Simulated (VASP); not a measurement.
# BaZrO3: structure and properties in VASP

Wanted: the relaxed cell of BaZrO3 and its properties. The steps: rough relaxation of the start cell, relaxing cell and atoms (optPBE-vdW), single point with fields (optPBE-vdW), bands along the symmetry lines (optPBE-vdW), density of states (optPBE-vdW), volume scan with optPBE-vdW, fit for optPBE-vdW, independent-particle dielectric function (optPBE-vdW) and bands along the symmetry lines (optPBE-vdW + SOC). The start cell is built, not measured: it takes the structure of a Materials Project entry for BaRuO3 (space group 221 there), with some of its atoms replaced by other elements, volume scaled by an estimate.

Calculated with VASP 6.6.1; optPBE-vdW; plane waves and PAW (Ba_sv, Zr_sv, O), in the first sound run; inputs show where later runs differ.

**Measured values to reproduce.**

For BaZrO3, cubic perovskite (solid-state synthesised powder, 300 K), “EXAFS study of lead-free relaxor ferroelectric BaTi(1-x)Zr(x)O3 at the Zr K-edge” (2006, arxiv:cond-mat/0602127) gives, by X-ray diffraction: lattice constant a (cubic cell parameter) 4.192 ± 0.001 Å.

### Step 1. Starting point

Before any relaxation, the start is as follows. Symmetry: Pm-3m, No. 221, cubic system. The conventional cell has a = 4.176 Å, b = 4.176 Å, c = 4.176 Å, α = 90.00°, β = 90.00°, γ = 90.00°. Nearest to Ba lie 12 O at 2.95 Å. Zr has 6 O at 2.09 Å nearest. Nearest to O lie 2 Zr at 2.09 Å and 4 Ba at 2.95 Å. It derives from BaRuO3. it takes the structure of a Materials Project entry for BaRuO3 (space group 221 there), with some of its atoms replaced by other elements, volume scaled by an estimate. Farther neighbours and most contacts between anions are not listed.

Structure file:

```xyz
5
Lattice="4.1760 0.0000 0.0000 0.0000 4.1760 0.0000 0.0000 0.0000 4.1760" Properties=species:S:1:pos:R:3 pbc="T T T"
Ba    0.0000    0.0000    0.0000
Zr    2.0880    2.0880    2.0880
O     2.0880    2.0880    0.0000
O     2.0880    0.0000    2.0880
O     0.0000    2.0880    2.0880
```

### Step 2. Rough relaxation of the start cell

The start is only an estimate, so a cheap relaxation brings it near a minimum before any careful run. optPBE-vdW pairs nonlocal correlation with a PBE-like exchange and tends to long distances. LUSE_VDW switches on a nonlocal correlation term for dispersion.

Input file INCAR:

```
SYSTEM = BaZrO3
PREC = Normal
ENCUT = 520
EDIFF = 1E-05
NELM = 60
ISMEAR = -1
SIGMA = 0.05
LREAL = .FALSE.
ALGO = Fast
GGA = OR
AGGAC = 0
LUSE_VDW = .TRUE.
LASPH = .TRUE.
NBANDS = 26
LORBIT = 11
LWAVE = .FALSE.
LCHARG = .FALSE.
KPAR = 2
IBRION = 2
NSW = 40
ISIF = 3
EDIFFG = -0.04
```

Input file POSCAR:

```
BaZrO3
1.0
    4.1760300000      0.0000000000      0.0000000000
    0.0000000000      4.1760300000      0.0000000000
    0.0000000000      0.0000000000      4.1760300000
Ba Zr O
1 1 3
Direct
    0.0000000000      0.0000000000      0.0000000000
    0.5000000000      0.5000000000      0.5000000000
    0.5000000000      0.5000000000      0.0000000000
    0.5000000000      0.0000000000      0.5000000000
    0.0000000000      0.5000000000      0.5000000000
```

Input file KPOINTS:

```
Automatic mesh
0
Gamma
4 4 4
0 0 0
```

Potentials, in the order of the species: Ba_sv, Zr_sv and O (PBE family, release 64).

The run is started by

```
> mpirun -np 2 vasp_std
```

Output:

```text
[banner, memory and clock lines left out]
running    2 mpi-ranks, on    1 nodes
 distrk:  each k-point on    1 cores,    2 groups
 distr:  one band on    1 cores,    1 groups

 POSCAR found type information on POSCAR BaZrO
 POSCAR found :  3 types and       5 ions
|                                                                             |
|               ----> ADVICE to this user running VASP <----                  |
|                                                                             |
|     You have switched on vdW-DFT.                                           |
|     This routine was written and supplied by Jiri Klimes. We recommend      |
|     that you carefully read and cite the following publications:            |
|       J. Klimes, D.R. Bowler, A. Michelides                                 |
|          J. Phys.: Cond Matt. 22 022201 (2010)                              |
|       J. Klimes, D.R. Bowler, A. Michelides                                 |
|          Phys. Rev. B. 83, 195131 (2011)                                    |
|     and references therein.                                                 |
|                                                                             |

|                                                                             |
|               ----> ADVICE to this user running VASP <----                  |
|                                                                             |
|     You enforced a specific xc type in the INCAR file but a different       |
|     [... a line on the potential file left out ...]
|     I HOPE YOU KNOW WHAT YOU ARE DOING!                                     |
|                                                                             |

 LDA part: xc-table for (Slater+PW92), standard interpolation
 POSCAR, INCAR and KPOINTS ok, starting setup
 FFT: planning ... GRIDC
 FFT: planning ... GRID_SOFT
 FFT: planning ... GRID
 WAVECAR not read
 entering main loop
       N       E                     dE             d eps       ncg     rms          rms(c)
DAV:   1     0.332095541724E+03    0.33210E+03   -0.22495E+04   520   0.152E+03
DAV:   2    -0.188384153181E+02   -0.35093E+03   -0.34327E+03   644   0.371E+02
DAV:   3    -0.394924797474E+02   -0.20654E+02   -0.20599E+02   832   0.882E+01
DAV:   4    -0.400867130386E+02   -0.59423E+00   -0.59351E+00   744   0.119E+01
DAV:   5    -0.400964998782E+02   -0.97868E-02   -0.97862E-02   738   0.123E+00    0.294E+01
RMM:   6    -0.317372494330E+02    0.83593E+01   -0.36523E+01   523   0.286E+01    0.129E+01
RMM:   7    -0.319234521555E+02   -0.18620E+00   -0.36371E+00   580   0.819E+00    0.736E+00
RMM:   8    -0.319633380064E+02   -0.39886E-01   -0.92849E-01   580   0.585E+00    0.116E+00
RMM:   9    -0.319691827580E+02   -0.58448E-02   -0.41612E-01   617   0.252E+00    0.613E-01
RMM:  10    -0.319769135649E+02   -0.77308E-02   -0.96936E-02   622   0.135E+00    0.348E-01
RMM:  11    -0.319814592416E+02   -0.45457E-02   -0.43819E-02   643   0.826E-01    0.167E-01
RMM:  12    -0.319821326261E+02   -0.67338E-03   -0.13660E-02   638   0.463E-01    0.509E-02
RMM:  13    -0.319828825365E+02   -0.74991E-03   -0.80428E-03   653   0.255E-01    0.443E-02
RMM:  14    -0.319832388473E+02   -0.35631E-03   -0.36245E-03   545   0.150E-01    0.886E-02
RMM:  15    -0.319834375925E+02   -0.19875E-03   -0.23722E-03   543   0.112E-01    0.959E-02
RMM:  16    -0.319835636011E+02   -0.12601E-03   -0.13614E-03   450   0.731E-02    0.108E-01
RMM:  17    -0.319836489847E+02   -0.85384E-04   -0.10044E-03   426   0.559E-02    0.105E-01
RMM:  18    -0.319837118710E+02   -0.62886E-04   -0.68841E-04   417   0.451E-02    0.111E-01
RMM:  19    -0.319837281682E+02   -0.16297E-04   -0.46948E-04   474   0.584E-02    0.819E-02
RMM:  20    -0.319837523372E+02   -0.24169E-04   -0.25486E-04   365   0.333E-02    0.865E-02
RMM:  21    -0.319837636034E+02   -0.11266E-04   -0.13869E-04   305   0.227E-02    0.849E-02
RMM:  22    -0.319837663968E+02   -0.27934E-05   -0.71976E-05   289   0.215E-02
   1 F= -.31983766E+02 E0= -.31983766E+02  d E =-.319838E+02
 curvature:   0.00 expect dE= 0.000E+00 dE for cont linesearch  0.000E+00
 trial: gam= 0.00000 g(F)=  0.000E+00 g(S)=  0.368E+00 ort = 0.000E+00 (trialstep = 0.100E+01)
 search vector abs. value=  0.368E+00
 bond charge predicted
       N       E                     dE             d eps       ncg     rms          rms(c)
DAV:   1    -0.343421958394E+02   -0.23584E+01   -0.74265E+01   544   0.681E+01    0.148E+01
RMM:   2    -0.322757374075E+02    0.20665E+01   -0.74452E+00   543   0.178E+01    0.482E+00
RMM:   3    -0.319687100547E+02    0.30703E+00   -0.12399E+00   561   0.701E+00    0.108E+00
RMM:   4    -0.319529497065E+02    0.15760E-01   -0.31241E-01   589   0.317E+00    0.865E-01
RMM:   5    -0.319605934367E+02   -0.76437E-02   -0.78828E-02   616   0.136E+00    0.206E-01
RMM:   6    -0.319626308971E+02   -0.20375E-02   -0.18870E-02   658   0.645E-01    0.163E-01
RMM:   7    -0.319634033108E+02   -0.77241E-03   -0.58379E-03   680   0.308E-01    0.113E-01
RMM:   8    -0.319640485098E+02   -0.64520E-03   -0.31052E-03   638   0.273E-01    0.706E-02
RMM:   9    -0.319641498060E+02   -0.10130E-03   -0.16870E-03   635   0.164E-01    0.155E-02
RMM:  10    -0.319642486712E+02   -0.98865E-04   -0.10242E-03   514   0.894E-02    0.123E-02
RMM:  11    -0.319643096050E+02   -0.60934E-04   -0.63576E-04   449   0.595E-02    0.729E-03
RMM:  12    -0.319643477114E+02   -0.38106E-04   -0.40696E-04   382   0.453E-02    0.116E-03
RMM:  13    -0.319643705529E+02   -0.22841E-04   -0.24738E-04   323   0.358E-02    0.116E-03
RMM:  14    -0.319643845341E+02   -0.13981E-04   -0.15600E-04   288   0.290E-02    0.207E-03
RMM:  15    -0.319643940472E+02   -0.95131E-05   -0.10812E-04   263   0.248E-02    0.288E-03
RMM:  16    -0.319644009262E+02   -0.68790E-05   -0.80115E-05   260   0.215E-02
   2 F= -.31964401E+02 E0= -.31964401E+02  d E =0.193655E-01
 trial-energy change:    0.019365  1 .order    0.008484   -0.367542    0.384510
 step:   0.4671(harm=  0.4887)  dis= 0.00000  next Energy=   -32.068498 (dE=-0.847E-01)
 bond charge predicted
       N       E                     dE             d eps       ncg     rms          rms(c)
DAV:   1    -0.327882282552E+02   -0.82383E+00   -0.21851E+01   554   0.365E+01    0.836E+00
RMM:   2    -0.321475967666E+02    0.64063E+00   -0.22306E+00   544   0.959E+00    0.240E+00
RMM:   3    -0.320608819715E+02    0.86715E-01   -0.37210E-01   568   0.388E+00    0.601E-01
RMM:   4    -0.320609306949E+02   -0.48723E-04   -0.14866E-01   601   0.184E+00    0.610E-01
RMM:   5    -0.320656967665E+02   -0.47661E-02   -0.26254E-02   613   0.858E-01    0.148E-01
RMM:   6    -0.320666666227E+02   -0.96986E-03   -0.14549E-02   604   0.577E-01    0.202E-01
RMM:   7    -0.320671493182E+02   -0.48270E-03   -0.31223E-03   602   0.290E-01    0.143E-02
RMM:   8    -0.320672748220E+02   -0.12550E-03   -0.11906E-03   622   0.122E-01    0.115E-02
RMM:   9    -0.320673283898E+02   -0.53568E-04   -0.42635E-04   509   0.741E-02    0.123E-02
RMM:  10    -0.320673464186E+02   -0.18029E-04   -0.20386E-04   442   0.485E-02    0.964E-03
RMM:  11    -0.320673557245E+02   -0.93059E-05   -0.89321E-05   374   0.280E-02
   3 F= -.32067356E+02 E0= -.32067356E+02  d E =-.835893E-01
 curvature:  -0.24 expect dE=-0.166E-04 dE for cont linesearch -0.166E-04
 trial: gam= 0.00000 g(F)=  0.104E-65 g(S)=  0.681E-04 ort =-0.500E-02 (trialstep = 0.893E+00)
 search vector abs. value=  0.681E-04
 reached required accuracy - stopping structural energy minimisation
```

Wall time 59 s (2 MPI ranks of Intel Xeon 6975P-C (Granite Rapids), shared host); peak memory 0.54 GiB; 1.9 min of CPU time.

Lines that name or quote the potential files are left out of all logs, and their timing lines are given in words.

From OUTCAR (step 2):

```text
ion  position               nearest neighbor table
   1  0.000  0.000  0.000-   3 2.95   4 2.95   5 2.95   4 2.95   5 2.95   3 2.95   5 2.95   5 2.95
                             3 2.95   4 2.95   4 2.95   3 2.95   2 3.62   2 3.62   2 3.62   2 3.62
   2  0.500  0.500  0.500-   3 2.09   4 2.09   5 2.09   3 2.09   4 2.09   5 2.09   1 3.62   1 3.62
                             1 3.62   1 3.62   1 3.62   1 3.62   1 3.62   1 3.62
   3  0.500  0.500  0.000-   2 2.09   2 2.09   1 2.95   1 2.95   1 2.95   1 2.95
   4  0.500  0.000  0.500-   2 2.09   2 2.09   1 2.95   1 2.95   1 2.95   1 2.95
   5  0.000  0.500  0.500-   2 2.09   2 2.09   1 2.95   1 2.95   1 2.95   1 2.95

  LATTYP: Found a simple cubic cell.
 ALAT       =     4.1760300000

 Subroutine GETGRP returns: Found 48 space group operations
 (whereof 48 operations were pure point group operations)

The static configuration has the point symmetry O_h .

 Found     10 irreducible k-points:

   k-points           NKPTS =     10   k-points in BZ     NKDIM =     10   number of bands    NBANDS=     26

   dimension x,y,z NGX =    24 NGY =   24 NGZ =   24
   dimension x,y,z NGXF=    48 NGYF=   48 NGZF=   48

   ENCUT  =  520.0 eV  38.22 Ry    6.18 a.u.   7.76  7.76  7.76*2*pi/ulx,y,z

   NELECT =      40.0000    total number of electrons

 k-points in reciprocal lattice and weights: Automatic mesh
   0.00000000  0.00000000  0.00000000       0.016
   0.25000000  0.00000000  0.00000000       0.094
   0.50000000  0.00000000  0.00000000       0.047
   0.25000000  0.25000000  0.00000000       0.188
   0.50000000  0.25000000  0.00000000       0.188
   0.50000000  0.50000000  0.00000000       0.047
   0.25000000  0.25000000  0.25000000       0.125
   0.50000000  0.25000000  0.25000000       0.188
   0.50000000  0.50000000  0.25000000       0.094
   0.50000000  0.50000000  0.50000000       0.016

 average (electrostatic) potential at core
       1 -33.9340       2 -78.8981       3 -69.7428       4 -69.7428       5 -69.7428

 E-fermi :   4.6587

 k-point     1 :       0.0000    0.0000    0.0000
  band No.  band energies     occupation
    ...
     16       2.5473      2.00000
     17       2.5473      2.00000
     18       3.2139      2.00000
     19       3.2139      2.00000
     20       3.2139      2.00000
     21       6.6444      0.00000
     22       6.6444      0.00000
     23       6.6444      0.00000
     24       8.1789      0.00000
     25       8.1789      0.00000
    ...

 k-point     2 :       0.2500    0.0000    0.0000
  band No.  band energies     occupation
    ...
     16       2.1179      2.00000
     17       2.2025      2.00000
     18       2.2369      2.00000
     19       3.0639      2.00000
     20       3.0639      2.00000
     21       6.8248      0.00000
     22       7.7565      0.00000
     23       7.7565      0.00000
     24       8.9836      0.00000
     25       9.0527      0.00000
    ...

 k-point     3 :       0.5000    0.0000    0.0000
  band No.  band energies     occupation
    ...
     16       1.8139      2.00000
     17       1.8139      2.00000
     18       1.9096      2.00000
     19       2.9752      2.00000
     20       2.9752      2.00000
     21       7.0386      0.00000
     22       8.9527      0.00000
     23       8.9527      0.00000
     24       9.8435      0.00000
     25      10.0618      0.00000
    ...

Total vdW correction in eV:      6.6515692

  Total       -0.0484999     -0.0484999     -0.0484999     -0.0000000      0.0000000     -0.0000000
  in kB       -1.0171924     -1.0171924     -1.0171924     -0.0000000      0.0000000     -0.0000000
  external PRESSURE =      -1.0171924 kB  Pullay stress =       0.0000000 kB

  energy-cutoff  :      520.00
  volume of cell :       76.39
      direct lattice vectors                 reciprocal lattice vectors
     4.243096469  0.000000000 -0.000000000     0.235676942 -0.000000000  0.000000000
     0.000000000  4.243096469  0.000000000    -0.000000000  0.235676942  0.000000000
    -0.000000000 -0.000000000  4.243096469     0.000000000 -0.000000000  0.235676942

 POSITION                                       TOTAL-FORCE (eV/Angst)
 -----------------------------------------------------------------------------------
      0.00000      0.00000      0.00000         0.000000      0.000000      0.000000
      2.12155      2.12155      2.12155        -0.000000     -0.000000      0.000000
      2.12155      2.12155     -0.00000         0.000000      0.000000      0.000000
      2.12155     -0.00000      2.12155        -0.000000     -0.000000      0.000000
     -0.00000      2.12155      2.12155        -0.000000     -0.000000      0.000000
 -----------------------------------------------------------------------------------
    total drift:                                0.000000     -0.000000     -0.000000

  FREE ENERGIE OF THE ION-ELECTRON SYSTEM (eV)
  ---------------------------------------------------
  free  energy   TOTEN  =       -32.0673557245 eV

  energy  without entropy=      -32.0673557245  energy(sigma->0) =      -32.06735572

Total vdW correction in eV:      6.6515458

 reached required accuracy - stopping structural energy minimisation

 total charge
# of ion       s       p       d       tot
------------------------------------------
    1        2.005   5.636   0.248   7.889
    2        2.187   6.073   1.369   9.629
    3        1.557   3.482   0.000   5.040
    4        1.557   3.482   0.000   5.040
    5        1.557   3.482   0.000   5.040
--------------------------------------------------
tot          8.864  22.156   1.618  32.637

[... 3 further parts left out ...]
```

CONTCAR:

```
BaZrO3
   1.00000000000000
     4.2430964691858861    0.0000000000000000   -0.0000000000000000
     0.0000000000000000    4.2430964691858861    0.0000000000000000
    -0.0000000000000000   -0.0000000000000000    4.2430964691858861
  Ba              Zr              O
     1     1     3
Direct
     0.0000000000000000    0.0000000000000000    0.0000000000000000
     0.5000000000000000    0.5000000000000000    0.5000000000000000
     0.5000000000000000    0.5000000000000000    0.0000000000000000
     0.5000000000000000    0.0000000000000000    0.5000000000000000
     0.0000000000000000    0.5000000000000000    0.5000000000000000
```

The gap is read on the k-mesh alone, so it is an upper bound where the band edges lie off the mesh. Harder data sets than Ba_sv exist (the GW ones), and pressures, volumes and forces can shift noticeably with them. This relaxation is a rough one on cheap settings, only to bring the start near its minimum. The PAW data sets were made with PBE, which is usual practice but a small mismatch for other functionals. The run keeps the 48 symmetry operations of its start, so it cannot find a distortion of lower symmetry.

The steps of the relaxation:

```
step  energy less that of the first step (eV)  largest force (eV/Å)  pressure (GPa)  volume (Å³)
   1                                   0.0000                0.0000            7.84        72.83
   2                                   0.0194                0.0000           -7.41        80.60
   3                                  -0.0836                0.0000           -0.10        76.39
```

```
conventional cell, symmetrised  before  after  change
                         a (Å)   4.176  4.243  +1.6 %
                         b (Å)   4.176  4.243  +1.6 %
                         c (Å)   4.176  4.243  +1.6 %
              volume (Å³/atom)   14.57  15.28  +4.9 %
```

The relaxed structure:

```
Ba Zr O
1.0
     4.24310    0.00000    0.00000
     0.00000    4.24310    0.00000
     0.00000    0.00000    4.24310
Ba Zr O
1 1 3
Direct
  0.00000 0.00000 0.00000
  0.50000 0.50000 0.50000
  0.50000 0.50000 0.00000
  0.50000 0.00000 0.50000
  0.00000 0.50000 0.50000
```

A gap read on the k-mesh alone can miss the band edges.

Numbers from this step:

```yaml
electrons: 40
bands: 26
irreducible_k_points: 10
symmetry_operations: 48
free_energy_toten: -32.07 eV
fermi_energy: 4.659 eV
pressure: -0.1017 GPa
metallic: no
valence_top_at_k: 0.5, 0.5, 0.5
conduction_bottom_at_k: 0, 0, 0
least_direct_gap_at_k: 0, 0, 0
scf_cycles_over_all_ionic_steps: 49
gap_on_the_k_mesh: 3.172 eV
least_direct_gap_on_the_k_mesh: 3.430 eV
```

It ends with forces that vanish by symmetry and a pressure of -0.10 GPa.

(Part 1 of 5 ends here.)

[Lines on the potential files, build, host, timing and source positions are cut from VASP's logs without a mark.]

[Logs are printed without paths, hosts, clocks, repeated set-up lines and the standing remarks that a program may print on its own settings, such as how far it seeks lower states.]

[Hosts, paths, dates, database ids (printed as entryN), source tags and the programs' standing remarks are cut or masked in the printed files.]

[A measured line is paired with the nearest computed mode of its activity, which favours agreement.]

[In band tables of VASP the shares of atoms and orbitals are scaled to a sum of 1 inside the atoms' spheres.]
